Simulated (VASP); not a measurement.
Wanted: the native input for a VASP 6.6.1 run.

```yaml
Task: relaxation of cell and atoms
Functional: LDA
Potentials_or_basis: VASP PAW LDA potentials, release 64 (Zr_sv, Ge_d, Se)
Cutoff: 600 eV
k_mesh: 10 × 10 × 6
Occupations: methfessel-paxton, width 0.1 eV
Spin: no spin polarisation
Target_pressure: 6 GPa
Further_INCAR_settings: ALGO = Normal; EDIFF = 1e-06; IBRION = 2; EDIFFG = -0.01; NSW = 90; ISIF = 3
Target_pressure: 6 GPa
```

The structure of ZrGeSe lies in POSCAR:

```
ZrGeSe
1.0
    3.6900000000      0.0000000000      0.0000000000
    0.0000000000      3.6900000000      0.0000000000
    0.0000000000      0.0000000000      8.2400000000
Zr Ge Se
2 2 2
Direct
    0.0000000000      0.5000000000      0.2680000000
    0.5000000000      0.0000000000      0.7320000000
    0.0000000000      0.0000000000      0.0000000000
    0.5000000000      0.5000000000      0.0000000000
    0.0000000000      0.5000000000      0.6180000000
    0.5000000000      0.0000000000      0.3820000000
```

These files were run (other wordings do the same):

INCAR

```
  PREC = Accurate
  ENCUT = 600
  EDIFF = 1E-6
  ISMEAR = 1
  SIGMA = 0.1
  LREAL = False
  LASPH = True
  NELM = 80
  ALGO = Normal
  ISIF = 3
  LWAVE = False
  LCHARG = False
  IBRION = 2
  NSW = 90
  EDIFFG = -0.01
  PSTRESS = 60.0
  KPAR = 2
```

KPOINTS

```
regular mesh
0
Gamma
  10 10 6
```

Potentials or basis: VASP PAW LDA potentials, release 64 (Zr_sv, Ge_d, Se).

Run with:

```bash
$ cat potpaw_LDA.64/Zr_sv/POTCAR potpaw_LDA.64/Ge_d/POTCAR potpaw_LDA.64/Se/POTCAR > POTCAR
$ mpirun -np 2 vasp_std > vasp.out
```

Results of the run:

The relaxed volume is 17.52 Å³/atom. The relaxed cell is a = 3.606 Å, b = 3.606 Å, c = 8.084 Å, α = 90.00°, β = 90.00°, γ = 90.00°. The space group after relaxing (to 0.05 Å) is P4/nmm (No. 129) and the energy change on relaxing (the enthalpy is what falls) is +7.4 meV/atom. The ionic steps are 10, the pressure after relaxing is 6.0 GPa and the largest force after relaxing is 0.007 eV/Å. The band gap on the k mesh is none (metal or under the smearing width).

Caveat: the cell is relaxed towards a set pressure, so the enthalpy falls and the energy may rise.

Run time: 15 min on 2 MPI ranks on Intel(R) Xeon(R) Platinum 8375C CPU @ 2.90GHz (Ice Lake) (shared host), peak memory 0.5 GiB a rank.
